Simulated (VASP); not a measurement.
# NaPt2I with PBE: from relaxation to properties, part 4 of 5

Wanted: the relaxed cell of NaPt2I and its properties. The cell is invented: other elements were put on sites of a known structure type. It may not be a known or stable phase.

VASP 6.6.1, plane waves and PAW; the level of theory is named at each step.

So far. Step 5 (Band structure (PBE)): There is no gap at this level. Step 6 (Total and projected DOS (PBE)): The finer mesh and the other smearing move the Fermi level by -0.17 eV from the 5×5×4 run, one measure of the sampling error in the zero of the bands above. Of the states within 0.3 eV of the Fermi level, the largest shares in the PAW spheres are Pt d 40 %, Pt s 11 % and I p 11 %. The rest lies in smaller channels or between the spheres. The relaxed cell has a = 4.801, c = 5.885 Å (conventional setting).

## (7) Zone-centre phonons (PBE)

Level of this step: PBE; plane waves and PAW (Na_pv, Pt, I); invented cell (VASP).

Zone-centre modes test whether the atoms sit at a minimum within this cell. IBRION = 8 takes the force constants from linear response, which needs tightly converged orbitals.

INCAR

```
SYSTEM = NaPt2I
PREC = Accurate
ENCUT = 400
EDIFF = 1E-08
NELM = 100
ISMEAR = 1
SIGMA = 0.2
LREAL = .FALSE.
ALGO = Normal
GGA = PE
NBANDS = 23
LORBIT = 11
LWAVE = .FALSE.
LCHARG = .FALSE.
KPAR = 2
IBRION = 8
ISIF = 2
```

POSCAR

```
NaPt2I
1.0
    4.8010783366      0.0000000000      0.0000000000
   -2.4005391683      4.1578557924      0.0000000000
    0.0000000000      0.0000000000      5.8848318102
Na Pt I
1 2 1
Direct
    0.0000000000      0.0000000000      0.5000000000
    0.3333333300      0.6666666700      0.0251689436
    0.6666666700      0.3333333300      0.9748310564
    0.0000000000      0.0000000000      0.0000000000
```

KPOINTS

```
Automatic mesh
0
Gamma
9 9 7
0 0 0
```

Potentials, in the order of the species: Na_pv, Pt and I (PBE family, release 64).

Started as:

```
> mpirun -np 2 vasp_std
```

What it wrote:

```text
[... set-up lines as in an earlier step ...]
 entering main loop
       N       E                     dE             d eps       ncg     rms          rms(c)
DAV:   1     0.207943198106E+03    0.20794E+03   -0.13286E+04  3174   0.112E+03
DAV:   2     0.102339148904E+00   -0.20784E+03   -0.19242E+03  3537   0.280E+02
DAV:   3    -0.140794130325E+02   -0.14182E+02   -0.13510E+02  4020   0.733E+01
DAV:   4    -0.144044899479E+02   -0.32508E+00   -0.32432E+00  3601   0.121E+01
DAV:   5    -0.144143932945E+02   -0.99033E-02   -0.99020E-02  4475   0.214E+00    0.151E+01
DAV:   6    -0.141485094868E+02    0.26588E+00   -0.15592E-01  3681   0.252E+00    0.872E+00
DAV:   7    -0.140432921426E+02    0.10522E+00   -0.23595E-01  3714   0.318E+00    0.117E+00
DAV:   8    -0.140411894005E+02    0.21027E-02   -0.17614E-02  3777   0.783E-01    0.121E+00
DAV:   9    -0.140412370688E+02   -0.47668E-04   -0.20066E-03  3686   0.298E-01    0.729E-01
DAV:  10    -0.140419205389E+02   -0.68347E-03   -0.51050E-03  3258   0.371E-01    0.137E-01
DAV:  11    -0.140421178218E+02   -0.19728E-03   -0.25209E-04  3957   0.914E-02    0.127E-01
DAV:  12    -0.140422413294E+02   -0.12351E-03   -0.22710E-04  3356   0.741E-02    0.131E-01
DAV:  13    -0.140422397933E+02    0.15361E-05   -0.43374E-06  4085   0.138E-02    0.468E-02
DAV:  14    -0.140422403717E+02   -0.57839E-06   -0.30888E-06  3447   0.925E-03    0.280E-02
DAV:  15    -0.140422409703E+02   -0.59855E-06   -0.11376E-06  3538   0.520E-03    0.213E-02
DAV:  16    -0.140422411465E+02   -0.17618E-06   -0.78408E-08  3926   0.155E-03    0.643E-03
DAV:  17    -0.140422412540E+02   -0.10749E-06   -0.28056E-08  3501   0.857E-04    0.211E-03
DAV:  18    -0.140422412289E+02    0.25103E-07   -0.15248E-09  2350   0.230E-04    0.857E-04
DAV:  19    -0.140422412191E+02    0.97348E-08   -0.69922E-10  1832   0.159E-04
   1 F= -.14042241E+02 E0= -.14036176E+02  d E =-.181957E-01
 Linear response reoptimize wavefunctions to high precision
DAV:   1    -0.140422412202E+02   -0.10946E-08   -0.12037E-10  1986   0.733E-05
DAV:   2    -0.140422412202E+02   -0.22737E-10   -0.18711E-11  1769   0.321E-05
 Linear response DOF=           6
 Linear response progress:
  Degree of freedom:   1/  6
       N       E                     dE             d eps       ncg     rms          rms(c)
RMM:   1    -0.158403381395E+00   -0.15840E+00   -0.44104E-01  8106   0.340E+00
RMM:   2    -0.161895752133E+00   -0.34924E-02   -0.26480E-02 12118   0.634E-01    0.187E-02
RMM:   3    -0.162103014270E+00   -0.20726E-03   -0.18515E-03 13432   0.157E-01    0.808E-03
RMM:   4    -0.162104775543E+00   -0.17613E-05   -0.11106E-04 14648   0.410E-02    0.333E-03
RMM:   5    -0.162094608258E+00    0.10167E-04   -0.45183E-06 13638   0.117E-02    0.100E-03
RMM:   6    -0.162090401162E+00    0.42071E-05   -0.71154E-07 14508   0.426E-03    0.339E-04
RMM:   7    -0.162088403565E+00    0.19976E-05   -0.12936E-07 15407   0.171E-03    0.155E-04
RMM:   8    -0.162087703609E+00    0.69996E-06   -0.21729E-08 16265   0.694E-04    0.761E-05
RMM:   9    -0.162087530480E+00    0.17313E-06   -0.20406E-09 17098   0.265E-04    0.335E-05
RMM:  10    -0.162087471568E+00    0.58913E-07    0.68781E-10 16874   0.134E-04    0.646E-06
RMM:  11    -0.162087476040E+00   -0.44726E-08    0.16316E-09 16835   0.755E-05    0.613E-06
 first order change of Fermi-energy   0.28773E-04
 force on displaced ion       1 direction 1 :   0.579   0.000   0.000
 Linear response progress:
  Degree of freedom:   2/  6
       N       E                     dE             d eps       ncg     rms          rms(c)
RMM:   1    -0.158569717255E+00   -0.15857E+00   -0.28368E-01  3410   0.538E+00
RMM:   2    -0.162114439855E+00   -0.35447E-02   -0.21150E-02  5106   0.633E-01    0.348E-02
RMM:   3    -0.162329713683E+00   -0.21527E-03   -0.22483E-03  5964   0.186E-01    0.159E-02
RMM:   4    -0.162347127545E+00   -0.17414E-04   -0.18043E-04  6637   0.574E-02    0.599E-03
RMM:   5    -0.162346156644E+00    0.97090E-06   -0.49976E-06  6725   0.143E-02    0.303E-03
RMM:   6    -0.162344474882E+00    0.16818E-05   -0.10037E-06  6469   0.607E-03    0.116E-03
RMM:   7    -0.162343468180E+00    0.10067E-05   -0.16221E-07  6744   0.245E-03    0.601E-04
RMM:   8    -0.162341694495E+00    0.17737E-05   -0.41825E-08  6110   0.162E-03    0.119E-04
RMM:   9    -0.162341091602E+00    0.60289E-06   -0.15994E-08  6870   0.755E-04    0.677E-05
RMM:  10    -0.162340804952E+00    0.28665E-06    0.99402E-10  6865   0.404E-04    0.209E-05
RMM:  11    -0.162340813006E+00   -0.80538E-08    0.10122E-08  7316   0.215E-04    0.152E-05
 first order change of Fermi-energy   0.28204E-03
 force on displaced ion       1 direction 3 :  -0.000   0.000  -3.593
 Linear response progress:
  Degree of freedom:   3/  6
       N       E                     dE             d eps       ncg     rms          rms(c)
RMM:   1    -0.266667979376E+00   -0.26667E+00   -0.26666E-01 23207   0.274E+00
RMM:   2    -0.261066129269E+00    0.56019E-02   -0.11631E-02 25762   0.491E-01    0.122E-01
RMM:   3    -0.261425560963E+00   -0.35943E-03   -0.62343E-04 26250   0.110E-01    0.658E-02
RMM:   4    -0.261696656892E+00   -0.27110E-03   -0.32802E-05 25453   0.303E-02    0.206E-02
RMM:   5    -0.261804968669E+00   -0.10831E-03   -0.43331E-06 26518   0.137E-02    0.304E-03
RMM:   6    -0.261787541966E+00    0.17427E-04   -0.31400E-07 26925   0.419E-03    0.129E-03
RMM:   7    -0.261783470538E+00    0.40714E-05   -0.14196E-06 26076   0.158E-03    0.525E-04
RMM:   8    -0.261782986932E+00    0.48361E-06    0.69561E-10 25354   0.758E-04    0.223E-04
RMM:   9    -0.261779956349E+00    0.30306E-05   -0.12491E-07 25929   0.344E-04    0.803E-05
RMM:  10    -0.261780233774E+00   -0.27743E-06   -0.41315E-08 27734   0.140E-04    0.282E-05
RMM:  11    -0.261780507990E+00   -0.27422E-06   -0.85089E-09 25538   0.740E-05    0.115E-05
RMM:  12    -0.261780577465E+00   -0.69476E-07    0.28473E-09 28008   0.327E-05    0.374E-06
RMM:  13    -0.261780583084E+00   -0.56185E-08    0.12889E-08 27049   0.156E-05    0.123E-06
 first order change of Fermi-energy   0.19620E-04
 force on displaced ion       2 direction 1 :  -4.861   0.014  -0.001
 Linear response progress:
  Degree of freedom:   4/  6
       N       E                     dE             d eps       ncg     rms          rms(c)
RMM:   1    -0.273622609963E+00   -0.27362E+00   -0.25719E-01  5436   0.272E+00
RMM:   2    -0.272341344673E+00    0.12813E-02   -0.95439E-03  6465   0.442E-01    0.160E-01
RMM:   3    -0.272397753264E+00   -0.56409E-04   -0.38509E-04  5788   0.102E-01    0.889E-02
RMM:   4    -0.272919617956E+00   -0.52186E-03   -0.44535E-04  5671   0.967E-02    0.192E-02
RMM:   5    -0.272929927158E+00   -0.10309E-04   -0.25400E-05  6122   0.280E-02    0.116E-02
RMM:   6    -0.272897511256E+00    0.32416E-04   -0.12244E-05  5721   0.155E-02    0.383E-03
RMM:   7    -0.272881637998E+00    0.15873E-04   -0.85594E-07  6221   0.516E-03    0.191E-03
RMM:   8    -0.272855460327E+00    0.26178E-04   -0.21513E-07  5885   0.238E-03    0.822E-04
RMM:   9    -0.272841974168E+00    0.13486E-04   -0.79332E-08  5558   0.154E-03    0.373E-04
RMM:  10    -0.272842987299E+00   -0.10131E-05    0.13262E-07  6251   0.529E-04    0.187E-04
RMM:  11    -0.272845413838E+00   -0.24265E-05   -0.38219E-08  5909   0.318E-04    0.404E-05
RMM:  12    -0.272845583632E+00   -0.16979E-06   -0.16983E-09  6327   0.120E-04    0.120E-05
RMM:  13    -0.272845666167E+00   -0.82535E-07   -0.20780E-08  6710   0.413E-05    0.477E-06
RMM:  14    -0.272845629301E+00    0.36867E-07    0.56961E-09  6720   0.150E-05    0.296E-06
RMM:  15    -0.272845599035E+00    0.30266E-07   -0.15610E-09  5972   0.103E-05    0.839E-07
RMM:  16    -0.272845600400E+00   -0.13653E-08   -0.81843E-10  5271   0.565E-06    0.465E-07
 first order change of Fermi-energy   0.12554E+00
 force on displaced ion       2 direction 3 :  -0.000   0.000  -0.160
 Linear response progress:
  Degree of freedom:   5/  6
       N       E                     dE             d eps       ncg     rms          rms(c)
RMM:   1    -0.783492810495E-01   -0.78349E-01    0.12078E-01 18461   0.104E+00
RMM:   2    -0.788646426464E-01   -0.51536E-03   -0.46505E-03 14752   0.274E-01    0.148E-01
RMM:   3    -0.786499526717E-01    0.21469E-03   -0.30317E-04 14939   0.801E-02    0.980E-02
RMM:   4    -0.784886679045E-01    0.16128E-03   -0.69271E-05 14176   0.422E-02    0.150E-02
RMM:   5    -0.784882415158E-01    0.42639E-06   -0.10705E-05 15469   0.128E-02    0.768E-03
RMM:   6    -0.784918260731E-01   -0.35846E-05    0.10512E-07 14723   0.508E-03    0.228E-03
RMM:   7    -0.784925311310E-01   -0.70506E-06    0.12736E-07 16139   0.176E-03    0.830E-04
RMM:   8    -0.784921566122E-01    0.37452E-06   -0.49595E-08 14771   0.481E-04    0.488E-04
RMM:   9    -0.784922413499E-01   -0.84738E-07   -0.12023E-09 14177   0.249E-04    0.317E-05
RMM:  10    -0.784922818613E-01   -0.40511E-07   -0.34702E-08 15886   0.681E-05    0.143E-05
RMM:  11    -0.784923197887E-01   -0.37927E-07    0.10293E-08 14688   0.250E-05    0.681E-06
RMM:  12    -0.784923245824E-01   -0.47936E-08    0.14062E-08 15014   0.100E-05    0.286E-06
 first order change of Fermi-energy   0.17993E-02
 force on displaced ion       4 direction 1 :  -0.602   0.000   0.000
 Linear response progress:
  Degree of freedom:   6/  6
       N       E                     dE             d eps       ncg     rms          rms(c)
RMM:   1    -0.905169722545E-01   -0.90517E-01    0.63315E-02  7973   0.957E-01
RMM:   2    -0.904124354255E-01    0.10454E-03   -0.19094E-03  6398   0.212E-01    0.770E-02
RMM:   3    -0.903697317662E-01    0.42704E-04   -0.12855E-04  6570   0.593E-02    0.402E-02
RMM:   4    -0.903752819359E-01   -0.55502E-05   -0.32139E-05  6138   0.325E-02    0.900E-03
RMM:   5    -0.903859598925E-01   -0.10678E-04   -0.54170E-06  6250   0.143E-02    0.503E-03
RMM:   6    -0.903946802513E-01   -0.87204E-05   -0.78384E-07  6264   0.509E-03    0.226E-03
RMM:   7    -0.903963579182E-01   -0.16777E-05   -0.94815E-08  6069   0.164E-03    0.295E-04
RMM:   8    -0.903958122703E-01    0.54565E-06    0.41167E-10  6410   0.442E-04    0.128E-04
RMM:   9    -0.903956280427E-01    0.18423E-06   -0.31504E-08  6184   0.179E-04    0.362E-05
RMM:  10    -0.903957815954E-01   -0.15355E-06   -0.68279E-08  6374   0.767E-05    0.210E-05
RMM:  11    -0.903959230696E-01   -0.14147E-06   -0.18964E-08  6075   0.366E-05    0.822E-06
RMM:  12    -0.903959506093E-01   -0.27540E-07    0.37772E-08  6255   0.163E-05    0.439E-06
RMM:  13    -0.903959523153E-01   -0.17060E-08    0.63350E-09  6352   0.765E-06    0.106E-06
 first order change of Fermi-energy   0.14671E-03
 force on displaced ion       4 direction 3 :   0.000  -0.000  -3.280
 Linear response finished
```

Wall time 20 min (2 MPI ranks of AMD EPYC 7R43, shared host); peak memory 2.1 GiB; 40 min of CPU time.

OUTCAR, selected parts (step 7):

```text
   k-points           NKPTS =     69   k-points in BZ     NKDIM =     69   number of bands    NBANDS=     23

   NELECT =      34.0000    total number of electrons

  Total        0.2355807      0.2355807     -0.0435053      0.0000000      0.0000000      0.0000000
  in kB        3.2129802      3.2129802     -0.5933493      0.0000000      0.0000000      0.0000000
  external PRESSURE =       1.9442037 kB  Pullay stress =       0.0000000 kB

 POSITION                                       TOTAL-FORCE (eV/Angst)
 -----------------------------------------------------------------------------------
      0.00000      0.00000      2.94242         0.000000      0.000000     -0.000000
     -0.00000      2.77190      0.14811        -0.000000      0.000000     -0.059103
      2.40054      1.38595      5.73672         0.000000      0.000000      0.059103
      0.00000      0.00000      0.00000         0.000000      0.000000     -0.000000
 -----------------------------------------------------------------------------------
    total drift:                               -0.000000      0.000000     -0.000000

 Eigenvectors and eigenvalues of the dynamical matrix
 ----------------------------------------------------

   1 f  =    6.868781 THz    43.157825 2PiTHz  229.117879 cm-1    28.406984 meV
             X         Y         Z           dx          dy          dz
      0.000000  0.000000  2.942416    -0.000000    0.000000    0.905627
     -0.000000  2.771904  0.148115    -0.000000    0.000000    0.014551
      2.400539  1.385952  5.736717    -0.000000    0.000000    0.014551
      0.000000  0.000000  0.000000    -0.000000    0.000000   -0.423575

   2 f  =    3.365159 THz    21.143919 2PiTHz  112.249629 cm-1    13.917174 meV
             X         Y         Z           dx          dy          dz
      0.000000  0.000000  2.942416    -0.000000   -0.000000    0.000000
     -0.000000  2.771904  0.148115     0.707107   -0.000000    0.000000
      2.400539  1.385952  5.736717    -0.707107    0.000000   -0.000000
      0.000000  0.000000  0.000000    -0.000000   -0.000000    0.000000

   3 f  =    3.365159 THz    21.143919 2PiTHz  112.249629 cm-1    13.917174 meV
             X         Y         Z           dx          dy          dz
      0.000000  0.000000  2.942416    -0.000000   -0.000000   -0.000000
     -0.000000  2.771904  0.148115     0.000000    0.707107    0.000000
      2.400539  1.385952  5.736717    -0.000000   -0.707107   -0.000000
      0.000000  0.000000  0.000000     0.000000    0.000000    0.000000

   4 f  =    1.617317 THz    10.161904 2PiTHz   53.947894 cm-1     6.688683 meV
             X         Y         Z           dx          dy          dz
      0.000000  0.000000  2.942416     0.148014   -0.000000   -0.000000
     -0.000000  2.771904  0.148115    -0.424275    0.000000   -0.000000
      2.400539  1.385952  5.736717    -0.424275    0.000000   -0.000000
      0.000000  0.000000  0.000000     0.786176   -0.000000    0.000000

   5 f  =    1.617317 THz    10.161903 2PiTHz   53.947894 cm-1     6.688683 meV
             X         Y         Z           dx          dy          dz
      0.000000  0.000000  2.942416    -0.000000   -0.148014    0.000000
     -0.000000  2.771904  0.148115     0.000000    0.424275    0.000000
      2.400539  1.385952  5.736717     0.000000    0.424275    0.000000
      0.000000  0.000000  0.000000    -0.000000   -0.786176    0.000000

   6 f  =    1.158703 THz     7.280343 2PiTHz   38.650160 cm-1     4.792007 meV
             X         Y         Z           dx          dy          dz
      0.000000  0.000000  2.942416     0.000000   -0.000000   -0.000000
     -0.000000  2.771904  0.148115     0.000000   -0.000000   -0.707107
      2.400539  1.385952  5.736717     0.000000   -0.000000    0.707107
      0.000000  0.000000  0.000000    -0.000000   -0.000000    0.000000

   7 f  =    0.021604 THz     0.135745 2PiTHz    0.720646 cm-1     0.089349 meV
             X         Y         Z           dx          dy          dz
      0.000000  0.000000  2.942416    -0.000000    0.000000    0.202795
     -0.000000  2.771904  0.148115    -0.000000    0.000000    0.605424
      2.400539  1.385952  5.736717    -0.000000    0.000000    0.605424
      0.000000  0.000000  0.000000    -0.000000    0.000000    0.475183

   8 f/i=    0.155785 THz     0.978825 2PiTHz    5.196424 cm-1     0.644274 meV
             X         Y         Z           dx          dy          dz
      0.000000  0.000000  2.942416    -0.000001    0.235267   -0.000000
     -0.000000  2.771904  0.148115    -0.000003    0.561071   -0.000000
      2.400539  1.385952  5.736717    -0.000003    0.561071   -0.000000
      0.000000  0.000000  0.000000    -0.000003    0.561292    0.000000

   9 f/i=    0.155785 THz     0.978825 2PiTHz    5.196424 cm-1     0.644274 meV
             X         Y         Z           dx          dy          dz
      0.000000  0.000000  2.942416    -0.235267   -0.000001   -0.000000
     -0.000000  2.771904  0.148115    -0.561071   -0.000003    0.000000
      2.400539  1.385952  5.736717    -0.561071   -0.000003    0.000000
      0.000000  0.000000  0.000000    -0.561292   -0.000003    0.000000

  10 f/i=    1.900761 THz    11.942835 2PiTHz   63.402570 cm-1     7.860913 meV
             X         Y         Z           dx          dy          dz
      0.000000  0.000000  2.942416    -0.000000    0.000000   -0.372443
     -0.000000  2.771904  0.148115    -0.000000    0.000000    0.365035
      2.400539  1.385952  5.736717    -0.000000    0.000000    0.365035
      0.000000  0.000000  0.000000    -0.000000    0.000000   -0.771223

  11 f/i=    2.593900 THz    16.297955 2PiTHz   86.523197 cm-1    10.727504 meV
             X         Y         Z           dx          dy          dz
      0.000000  0.000000  2.942416    -0.000000   -0.960594   -0.000000
     -0.000000  2.771904  0.148115     0.000000    0.072042   -0.000000
      2.400539  1.385952  5.736717     0.000000    0.072042    0.000000
      0.000000  0.000000  0.000000     0.000000    0.258609    0.000000

  12 f/i=    2.593900 THz    16.297956 2PiTHz   86.523197 cm-1    10.727504 meV
             X         Y         Z           dx          dy          dz
      0.000000  0.000000  2.942416     0.960594   -0.000000    0.000000
     -0.000000  2.771904  0.148115    -0.072042    0.000000   -0.000000
      2.400539  1.385952  5.736717    -0.072042    0.000000    0.000000
      0.000000  0.000000  0.000000    -0.258609    0.000000    0.000000

 ELASTIC MODULI CONTR FROM IONIC RELAXATION (kBar)
 Direction    XX          YY          ZZ          XY          YZ          ZX
 --------------------------------------------------------------------------------
 XX        -464.6162   -376.0475     28.2065      0.0000    -19.7959      0.0000
 YY        -376.0475   -464.6162     28.2065      0.0000     19.7959      0.0000
 ZZ          28.2065     28.2065     -1.8928     -0.0000     -0.0000     -0.0000
 XY           0.0000      0.0000     -0.0000    -44.2843     -0.0000    -17.2033
 YZ         -19.7959     19.7959     -0.0000     -0.0000     -8.8491     -0.0000
 ZX           0.0000      0.0000     -0.0000    -17.2033     -0.0000     -6.6830
 --------------------------------------------------------------------------------

[... 6 parts as in an earlier step ...]

[... 4 further parts left out ...]
```

Energies printed during the response cycles are not total energies of the cell.

This step gave:

| Quantity | Value |
| --- | --- |
| bands | 23 |
| irreducible k-points | 69 |
| pressure of the cell | 0.1944 GPa |
| largest force of the cell | 0.05910 eV/Å |
| Fermi energy | 4.264 eV |

Modes at Γ, with each element's share of the kinetic energy (negative means imaginary):

| mode | frequency (cm⁻¹) | symmetry | Na % | Pt % | I % |
| --- | --- | --- | --- | --- | --- |
| 1 | -86.5 | Eu | 92 | 1 | 7 |
| 2 | -86.5 | Eu | 92 | 1 | 7 |
| 3 | -63.4 | A2u | 14 | 27 | 59 |
| 4 | -5.2 | acoustic | 6 | 63 | 32 |
| 5 | -5.2 | acoustic | 6 | 63 | 32 |
| 6 | 0.7 | acoustic | 4 | 73 | 23 |
| 7 | 38.7 | A1g | 0 | 100 | 0 |
| 8 | 53.9 | Eu | 2 | 36 | 62 |
| 9 | 53.9 | Eu | 2 | 36 | 62 |
| 10 | 112.2 | Eg | 0 | 100 | 0 |
| 11 | 112.2 | Eg | 0 | 100 | 0 |
| 12 | 229.1 | A2u | 82 | 0 | 18 |

Displacements in mode 2 (-86.5 cm⁻¹), the largest set to 1:
```
Na1  0.00 -1.00  0.00
Pt2  0.00  0.03  0.00
Pt3  0.00  0.03  0.00
I4   0.00  0.11  0.00
```

Displacements in mode 8 (53.9 cm⁻¹), the largest set to 1:
```
Na1  0.00 -0.44  0.00
Pt2  0.00  0.44  0.00
Pt3  0.00  0.44  0.00
I4   0.00 -1.00  0.00
```

The three acoustic modes lie within 5.2 cm⁻¹ of zero, but 3 optical modes are imaginary, so the cell is a saddle point and not a minimum. By the characters of their eigenvectors the optical modes sort into (cm⁻¹) Raman active: A1g 39, Eg 112; infrared active: Eu 87i, A2u 63i, Eu 54, A2u 229. With a centre of inversion no mode is active in both.

[end of part 4 of 5]

[Lines on the potential files, build, host, timing and source positions are cut from VASP's logs without a mark.]

[Logs are printed without paths, hosts, clocks, repeated set-up lines and the standing remarks that a program may print on its own settings, such as how far it seeks lower states.]

[Hosts, paths, dates, database ids (printed as entryN), source tags and the programs' standing remarks are cut or masked in the printed files.]

[A measured line is paired with the nearest computed mode of its activity, which favours agreement.]

[In band tables of VASP the shares of atoms and orbitals are scaled to a sum of 1 inside the atoms' spheres.]
